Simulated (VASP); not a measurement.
# CaHCl in VASP 6.6.1, single-point calculation

INCAR

```
ISIF = 2
SIGMA = 0.02
IBRION = -1
NSW = 0
EDIFF = 1E-8
NBANDS = 27
LREAL = .FALSE.
GGA = PE
LWAVE = .FALSE.
ISPIN = 2
LMAXMIX = 6
ENCUT = 520
PREC = Accurate
ISMEAR = -1
NELM = 62
MAGMOM = -3 3 3 3 3 3
LCHARG = .FALSE.
LASPH = .TRUE.
```

KPOINTS

```
KPOINTS created by Atomic Simulation Environment
0
Gamma
6 6 4
0 0 0
```

POSCAR

```
Ca H  Cl
 1.0000000000000000
     3.5980030743999998    0.0000000000000000    0.0000000000000000
     0.0000000000000000    3.5980030743999998    0.0000000000000000
     0.0000000000000000    0.0000000000000000    6.4475242274999998
 Ca  H   Cl
   2   2   2
Cartesian
 -0.0000000000000000  1.7990015371999999  1.2609737212449994
  1.7990015371999999 -0.0000000000000000  5.1865505062550010
  0.0000000000000000  0.0000000000000000  0.0000000000000000
  1.7990015371999999  1.7990015371999999  0.0000000000000000
  0.0000000000000000  1.7990015371999999  4.1758229580836153
  1.7990015371999999 -0.0000000000000000  2.2717012694163823
```

The recommended PBE PAW datasets give the neutral cell 36 valence electrons.

Command

```
mpirun -np 1 vasp_std
```

Problem. Predict the outcome of this run.

Solution. It converged. Results: pressure 13.6 GPa; largest force 0.05 eV/Å; magnetic moment of the cell 0.00 μB.

OSZICAR

```
N       E                     dE             d eps       ncg     rms          rms(c)
DAV:   1     0.368451906259E+03    0.36845E+03   -0.17834E+04  3240   0.129E+03
DAV:   2     0.458618825136E+02   -0.32259E+03   -0.31227E+03  3703   0.361E+02
DAV:   3     0.218688904036E+02   -0.23993E+02   -0.23697E+02  5090   0.872E+01
DAV:   4     0.207275246895E+02   -0.11414E+01   -0.11331E+01  5076   0.161E+01
DAV:   5     0.206953717245E+02   -0.32153E-01   -0.32139E-01  4713   0.205E+00    0.273E+01
DAV:   6    -0.147441698711E+02   -0.35440E+02   -0.23171E+01  4090   0.227E+01    0.123E+01
DAV:   7    -0.224547836348E+02   -0.77106E+01   -0.96381E+00  3775   0.149E+01    0.576E+00
DAV:   8    -0.226358183275E+02   -0.18103E+00   -0.24696E+00  4041   0.789E+00    0.301E+00
DAV:   9    -0.226240561822E+02    0.11762E-01   -0.65901E-01  4608   0.395E+00    0.906E-01
DAV:  10    -0.226328061777E+02   -0.87500E-02   -0.44197E-02  4332   0.122E+00    0.491E-01
DAV:  11    -0.226344813060E+02   -0.16751E-02   -0.88591E-03  4404   0.615E-01    0.276E-01
DAV:  12    -0.226353767836E+02   -0.89548E-03   -0.16409E-03  4834   0.254E-01    0.126E-01
DAV:  13    -0.226354703762E+02   -0.93593E-04   -0.17972E-04  4418   0.908E-02    0.676E-02
DAV:  14    -0.226354848237E+02   -0.14447E-04   -0.98000E-05  4035   0.653E-02    0.185E-02
DAV:  15    -0.226354875489E+02   -0.27252E-05   -0.13001E-05  4449   0.271E-02    0.760E-03
DAV:  16    -0.226354884111E+02   -0.86220E-06   -0.20356E-06  4684   0.991E-03    0.341E-03
DAV:  17    -0.226354884704E+02   -0.59280E-07   -0.40490E-07  4577   0.438E-03    0.166E-03
DAV:  18    -0.226354884918E+02   -0.21430E-07   -0.68836E-08  3921   0.168E-03    0.741E-04
DAV:  19    -0.226354885193E+02   -0.27476E-07   -0.19252E-08  3356   0.951E-04    0.244E-04
DAV:  20    -0.226354885276E+02   -0.82678E-08   -0.29149E-09  2208   0.439E-04
   1 F= -.22635489E+02 E0= -.22635489E+02  d E =-.569944E-12  mag=    -0.0000
```

On sound settings PBE gives a gap of 3.67 eV on its mesh and a pressure of 13.6 GPa for the intended cell.

Run time: the VASP run behind this (6 atoms in its input) took 2.5 min of wall time on one MPI rank of Intel Xeon Platinum 8488C. The host was shared, so the time is rough.
